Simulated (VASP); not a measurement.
**YF3 (Waimirite-(Y)): NMR shieldings**

Wanted: the shieldings and field gradients at the nuclei of YF3 (Waimirite-(Y)). The cell has space group Pnma. The start is a cell from a database of measured crystal structures.

Calculated with VASP 6.6.1; LDA; plane waves and PAW (Y_sv, F), in the first sound run; inputs show where later runs differ.

**1. The structure**

Symmetry: Pnma, No. 62, orthorhombic system. The conventional cell has a = 6.354 Å, b = 6.854 Å, c = 4.395 Å, α = 90.00°, β = 90.00°, γ = 90.00°. Nearest to Y lie 9 F at 2.28 to 2.54 Å. F has 3 Y at 2.28 to 2.31 Å nearest. Nearest to F lie 3 Y at 2.28 to 2.54 Å. Farther neighbours and most contacts between anions are not listed.

**2. Ground state**

A ground-state run shows first whether the cell has a gap, which the response steps need; its size sets how fine their mesh has to be.

The input, INCAR:

```
SYSTEM = YF3
PREC = Accurate
ENCUT = 520
EDIFF = 1E-07
NELM = 100
ISMEAR = 0
SIGMA = 0.01
LREAL = .FALSE.
ALGO = Normal
GGA = CA
NBANDS = 80
LASPH = .TRUE.
LORBIT = 11
LWAVE = .FALSE.
LCHARG = .FALSE.
KPAR = 4
NCORE = 2
```

The input, POSCAR:

```
YF3
1.0
    6.3537000000      0.0000000000      0.0000000000
    0.0000000000      6.8545000000      0.0000000000
    0.0000000000      0.0000000000      4.3953000000
Y F
4 12
Direct
    0.6327000000      0.7500000000      0.9409000000
    0.8673000000      0.2500000000      0.4409000000
    0.1327000000      0.7500000000      0.5591000000
    0.3673000000      0.2500000000      0.0591000000
    0.1652000000      0.4357000000      0.3755000000
    0.3348000000      0.5643000000      0.8755000000
    0.6652000000      0.0643000000      0.1245000000
    0.8348000000      0.9357000000      0.6245000000
    0.8348000000      0.5643000000      0.6245000000
    0.6652000000      0.4357000000      0.1245000000
    0.3348000000      0.9357000000      0.8755000000
    0.1652000000      0.0643000000      0.3755000000
    0.4773000000      0.7500000000      0.4090000000
    0.0227000000      0.2500000000      0.9090000000
    0.9773000000      0.7500000000      0.0910000000
    0.5227000000      0.2500000000      0.5910000000
```

The input, KPOINTS:

```
Automatic mesh
0
Gamma
3 3 4
0 0 0
```

Potentials, in the order of the species: Y_sv and F (PBE family, release 64).

Run with:

```bash
$ mpirun -np 8 vasp_std
```

The program printed:

```text
[banner, memory and clock lines left out]
running    8 mpi-ranks, on    1 nodes
 distrk:  each k-point on    2 cores,    4 groups
 distr:  one band on    2 cores,    1 groups

 POSCAR found type information on POSCAR Y F
 POSCAR found :  2 types and      16 ions
|                                                                             |
|               ----> ADVICE to this user running VASP <----                  |
|                                                                             |
|     You enforced a specific xc type in the INCAR file but a different       |
|     [... a line on the potential file left out ...]
|     I HOPE YOU KNOW WHAT YOU ARE DOING!                                     |
|                                                                             |

 LDA part: xc-table for (Slater(with rela. corr.)+CA(PZ))
 , standard interpolation
 POSCAR, INCAR and KPOINTS ok, starting setup
 FFT: planning ... GRIDC
 FFT: planning ... GRID_SOFT
 FFT: planning ... GRID
 WAVECAR not read
 entering main loop
       N       E                     dE             d eps       ncg     rms          rms(c)
DAV:   2    -0.605667733272E+02   -0.10607E+04   -0.10239E+04  2264   0.425E+02
DAV:   3    -0.130719425559E+03   -0.70153E+02   -0.69856E+02  2384   0.104E+02
DAV:   4    -0.135604492711E+03   -0.48851E+01   -0.48791E+01  3200   0.179E+01
DAV:   5    -0.135666458788E+03   -0.61966E-01   -0.61954E-01  2280   0.262E+00    0.602E+01
DAV:   6    -0.124809009817E+03    0.10857E+02   -0.40518E+01  2160   0.249E+01    0.519E+01
DAV:   7    -0.124335541360E+03    0.47347E+00   -0.48802E+00  2896   0.707E+00    0.311E+01
DAV:   8    -0.124225526783E+03    0.11001E+00   -0.74343E-01  2240   0.415E+00    0.346E+00
DAV:   9    -0.124207896356E+03    0.17630E-01   -0.26485E-01  2336   0.201E+00    0.114E+00
DAV:  10    -0.124206109439E+03    0.17869E-02   -0.18633E-02  2224   0.628E-01    0.413E-01
DAV:  11    -0.124206635040E+03   -0.52560E-03   -0.38802E-03  2280   0.276E-01    0.186E-01
DAV:  12    -0.124206317530E+03    0.31751E-03   -0.98583E-04  2392   0.145E-01    0.710E-02
DAV:  13    -0.124206250279E+03    0.67251E-04   -0.48997E-04  2264   0.106E-01    0.387E-02
DAV:  14    -0.124206250484E+03   -0.20573E-06   -0.34685E-05  2648   0.276E-02    0.300E-02
DAV:  15    -0.124206249450E+03    0.10348E-05   -0.20529E-05  2208   0.178E-02    0.262E-02
DAV:  16    -0.124206248107E+03    0.13421E-05   -0.74773E-06  2328   0.134E-02    0.357E-03
DAV:  17    -0.124206248146E+03   -0.38184E-07   -0.82465E-07  2072   0.369E-03
   1 F= -.12420625E+03 E0= -.12420625E+03  d E =-.174814E-47
```

Run time: 32 s. Hardware: 8 MPI ranks of AMD EPYC 7R43, shared host; peak memory 1.7 GiB; 4.2 min of CPU time.

The logs omit lines about the potential files and the build; timing stands in the text.

Parts of OUTCAR (step 2):

```text
ion  position               nearest neighbor table
   1  0.633  0.750  0.941-   8 2.28   9 2.28  13 2.28  15 2.29   6 2.30  11 2.30  10 2.31   7 2.31
                            13 2.54   3 3.59   3 3.59   4 3.85   4 3.85   3 4.18   3 4.18   2 4.34
   2  0.867  0.250  0.441-   7 2.28  10 2.28  14 2.28  16 2.29   5 2.30  12 2.30   8 2.31   9 2.31
                            14 2.54   4 3.59   4 3.59   3 3.85   3 3.85   4 4.18   4 4.18   1 4.34
   3  0.133  0.750  0.559-   6 2.28  11 2.28  15 2.28  13 2.29   9 2.30   8 2.30   5 2.31  12 2.31
                            15 2.54   1 3.59   1 3.59   2 3.85   2 3.85   1 4.18   1 4.18   4 4.34
   4  0.367  0.250  0.059-   5 2.28  12 2.28  16 2.28  14 2.29  10 2.30   7 2.30  11 2.31   6 2.31
                            16 2.54   2 3.59   2 3.59   1 3.85   1 3.85   2 4.18   2 4.18   3 4.34
   5  0.165  0.436  0.376-   4 2.28   2 2.30   3 2.31
   6  0.335  0.564  0.876-   3 2.28   1 2.30   4 2.31
   7  0.665  0.064  0.124-   2 2.28   4 2.30   1 2.31
   8  0.835  0.936  0.624-   1 2.28   3 2.30   2 2.31
   9  0.835  0.564  0.624-   1 2.28   3 2.30   2 2.31
  10  0.665  0.436  0.124-   2 2.28   4 2.30   1 2.31
  11  0.335  0.936  0.876-   3 2.28   1 2.30   4 2.31
  12  0.165  0.064  0.376-   4 2.28   2 2.30   3 2.31
  13  0.477  0.750  0.409-   1 2.28   3 2.29   1 2.54
  14  0.023  0.250  0.909-   2 2.28   4 2.29   2 2.54
  15  0.977  0.750  0.091-   3 2.28   1 2.29   3 2.54
  16  0.523  0.250  0.591-   4 2.28   2 2.29   4 2.54

  LATTYP: Found a simple orthorhombic cell.
 ALAT       =     4.3953000000
 B/A-ratio  =     1.4455668555
 C/A-ratio  =     1.5595067458

 Subroutine GETGRP returns: Found  8 space group operations
 (whereof  2 operations were pure point group operations)

The static configuration has the point symmetry S_2 .
 The point group associated with its full space group is D_2h.

 Found     12 irreducible k-points:

   k-points           NKPTS =     12   k-points in BZ     NKDIM =     12   number of bands    NBANDS=     80

   dimension x,y,z NGX =    48 NGY =   54 NGZ =   36
   dimension x,y,z NGXF=    96 NGYF=  108 NGZF=   72

   ENCUT  =  520.0 eV  38.22 Ry    6.18 a.u.  11.81 12.74  8.17*2*pi/ulx,y,z

   NELECT =     128.0000    total number of electrons

 k-points in reciprocal lattice and weights: Automatic mesh
   0.00000000  0.00000000  0.00000000       0.028
   0.33333333  0.00000000  0.00000000       0.056
   0.00000000  0.33333333  0.00000000       0.056
   0.33333333  0.33333333  0.00000000       0.111
   0.00000000  0.00000000  0.25000000       0.056
   0.33333333  0.00000000  0.25000000       0.111
   0.00000000  0.33333333  0.25000000       0.111
   0.33333333  0.33333333  0.25000000       0.222
   0.00000000  0.00000000  0.50000000       0.028
   0.33333333  0.00000000  0.50000000       0.056
   0.00000000  0.33333333  0.50000000       0.056
   0.33333333  0.33333333  0.50000000       0.111

 average (electrostatic) potential at core
       1 -36.9529       2 -36.9529       3 -36.9529       4 -36.9529       5 -76.6096
       6 -76.6096       7 -76.6096       8 -76.6096       9 -76.6096      10 -76.6096
      11 -76.6096      12 -76.6096      13 -76.3293      14 -76.3293      15 -76.3293
      16 -76.3293

 E-fermi :  -0.6331

 k-point     1 :       0.0000    0.0000    0.0000
  band No.  band energies     occupation
    ...
     60      -1.0736      2.00000
     61      -0.8933      2.00000
     62      -0.8397      2.00000
     63      -0.8273      2.00000
     64      -0.7953      2.00000
     65       6.9184      0.00000
     66       7.3563      0.00000
     67       7.4185      0.00000
     68       7.5214      0.00000
     69       7.6867      0.00000
    ...

 k-point     2 :       0.3333    0.0000    0.0000
  band No.  band energies     occupation
    ...
     60      -0.9641      2.00000
     61      -0.9438      2.00000
     62      -0.8774      2.00000
     63      -0.8596      2.00000
     64      -0.8436      2.00000
     65       7.1540      0.00000
     66       7.3790      0.00000
     67       7.4851      0.00000
     68       7.6423      0.00000
     69       7.6960      0.00000
    ...

 k-point     3 :       0.0000    0.3333    0.0000
  band No.  band energies     occupation
    ...
     60      -1.0245      2.00000
     61      -1.0221      2.00000
     62      -1.0055      2.00000
     63      -0.9192      2.00000
     64      -0.8295      2.00000
     65       7.1351      0.00000
     66       7.2989      0.00000
     67       7.3528      0.00000
     68       7.5007      0.00000
     69       7.5546      0.00000
    ...

  Total       -8.6970473     -7.7947542     -7.7610201      0.0000000      0.0000000      0.0000000
  in kB      -72.7932999    -65.2412084    -64.9588577      0.0000000      0.0000000      0.0000000
  external PRESSURE =     -67.6644553 kB  Pullay stress =       0.0000000 kB

  energy-cutoff  :      520.00
  volume of cell :      191.42
      direct lattice vectors                 reciprocal lattice vectors
     6.353700000  0.000000000  0.000000000     0.157388608  0.000000000  0.000000000
     0.000000000  6.854500000  0.000000000     0.000000000  0.145889562  0.000000000
     0.000000000  0.000000000  4.395300000     0.000000000  0.000000000  0.227515755

 POSITION                                       TOTAL-FORCE (eV/Angst)
 -----------------------------------------------------------------------------------
      4.01999      5.14087      4.13554        -0.065717     -0.000000      0.002091
      5.51056      1.71362      1.93789         0.065717     -0.000000      0.002091
      0.84314      5.14087      2.45741        -0.065717     -0.000000     -0.002091
      2.33371      1.71362      0.25976         0.065717     -0.000000     -0.002091
      1.04963      2.98651      1.65044        -0.100743      0.053027      0.030857
      2.12722      3.86799      3.84809         0.100743     -0.053027      0.030857
      4.22648      0.44074      0.54721        -0.100743     -0.053027     -0.030857
      5.30407      6.41376      2.74486         0.100743      0.053027     -0.030857
      5.30407      3.86799      2.74486         0.100743     -0.053027     -0.030857
      4.22648      2.98651      0.54721        -0.100743      0.053027     -0.030857
      2.12722      6.41376      3.84809         0.100743      0.053027      0.030857
      1.04963      0.44074      1.65044        -0.100743     -0.053027      0.030857
      3.03262      5.14087      1.79768        -0.033749     -0.000000     -0.017360
      0.14423      1.71362      3.99533         0.033749     -0.000000     -0.017360
      6.20947      5.14087      0.39997        -0.033749     -0.000000      0.017360
      3.32108      1.71362      2.59762         0.033749     -0.000000      0.017360
 -----------------------------------------------------------------------------------
    total drift:                                0.000000      0.000000     -0.000000

  FREE ENERGIE OF THE ION-ELECTRON SYSTEM (eV)
  ---------------------------------------------------
  free  energy   TOTEN  =      -124.2062481457 eV

  energy  without entropy=     -124.2062481457  energy(sigma->0) =     -124.20624815

 total charge
# of ion       s       p       d       f       tot
--------------------------------------------------
    1        2.142   6.403   0.837   0.147   9.529
    2        2.142   6.403   0.837   0.147   9.529
    3        2.142   6.403   0.837   0.147   9.529
    4        2.142   6.403   0.837   0.147   9.529
    5        1.727   4.374   0.000   0.000   6.101
    6        1.727   4.374   0.000   0.000   6.101
    7        1.727   4.374   0.000   0.000   6.101
    8        1.727   4.374   0.000   0.000   6.101
    9        1.727   4.374   0.000   0.000   6.101
   10        1.727   4.374   0.000   0.000   6.101
   11        1.727   4.374   0.000   0.000   6.101
   12        1.727   4.374   0.000   0.000   6.101
   13        1.725   4.357   0.000   0.000   6.082
   14        1.725   4.357   0.000   0.000   6.082
   15        1.725   4.357   0.000   0.000   6.082
   16        1.725   4.357   0.000   0.000   6.082
--------------------------------------------------
tot         29.286  78.030   3.348   0.586 111.251

[... 3 further parts left out ...]
```

The gap is read on the k-mesh alone, so it is an upper bound where the band edges lie off the mesh. The PAW data sets were made with PBE, though LDA sets exist; this is a small mismatch.

A gap read on the k-mesh alone can miss the band edges.

This step gave:

| Item | Value |
| --- | --- |
| free energy (TOTEN) | -124.2062 eV |
| Fermi energy | -0.6331 eV |
| pressure | -6.766 GPa |
| gap on the k-mesh | 7.652 eV |
| least direct gap on the k-mesh | 7.714 eV |

The cell has a gap of 7.65 eV on this mesh and a pressure of -6.8 GPa, which holds the misfit of the given cell and coordinates with this functional, and any error of cutoff, mesh and data sets. Spin-orbit coupling is left out, which can shift or reorder these edges. Forces of up to 0.12 eV/Å remain in these settings, with PBE data sets under LDA.

(Part 1 of 3 ends here.)

[Lines on the potential files, build, host, timing and source positions are cut from VASP's logs without a mark.]

[Logs are printed without paths, hosts, clocks, repeated set-up lines and the standing remarks that a program may print on its own settings, such as how far it seeks lower states.]

[Hosts, paths, dates, database ids (printed as entryN), source tags and the programs' standing remarks are cut or masked in the printed files.]
